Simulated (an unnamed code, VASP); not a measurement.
**SrY2: VASP beside the unnamed code**

```
CELL_PARAMETERS angstrom
5.32680 2.69602 -2.69602
2.66340 5.33192 2.63589
5.24390 -2.61312 2.61312
ATOMIC_POSITIONS crystal
Y 0.49984 0.00031 0.50000
Y 0.82096 0.35808 0.50000
Y 0.34571 0.30858 0.00000
Y 0.66682 0.66636 0.00000
Sr 0.99623 0.00754 0.00000
Sr 0.17043 0.65913 0.50000
```

Alike in both runs: functional PBE; k mesh 6 × 6 × 6; occupations gaussian, width 0.1 eV; no spin polarisation.

The unnamed code relaxed the structure, and its values are those at the end. VASP's run is a single point on that final structure, the one shown.

|  | VASP | unnamed code |
| --- | --- | --- |
| version | VASP 6.6.1 | unnamed code |
| potentials or method | VASP PAW PBE potentials, release 64 (Y_sv, Sr_sv), cutoff 520 eV | scalar-relativistic, plane waves, PAW |
| valence electrons in the cell | 64 | 64 |

The unnamed code gave:

* gap on the k mesh at the Fermi level (eV): none
* pressure (GPa): 0.1

Task: Which values does VASP return?

Result: gap on the k mesh at the Fermi level (eV): none; pressure (GPa): 0.0.

A gap of «none» marks a metal or a gap that the smearing closes. The functional is the same, so the differences come from potentials, cutoffs and numerics.

Cost of the runs:

|  | VASP | unnamed code |
| --- | --- | --- |
| wall time | not given | 67 s |
| run on | 1 core | 1 thread |
| processor | AMD EPYC 7R43 (Zen 3) | Intel Xeon 6975P-C (Granite Rapids) |
| launch command | `mpirun -np 1 vasp_std > vasp.out` | `dft run input.yaml --threads 1 --pin off --max-ram 2560MiB --backend cpu --events-out ev --progress --plain --runs-dir out` |

Each time is that of a single run on a shared host, so it is rough. The unnamed code's time covers its whole relaxation, of 4 steps. The unnamed code was a development build. These times show the scale of the cost.
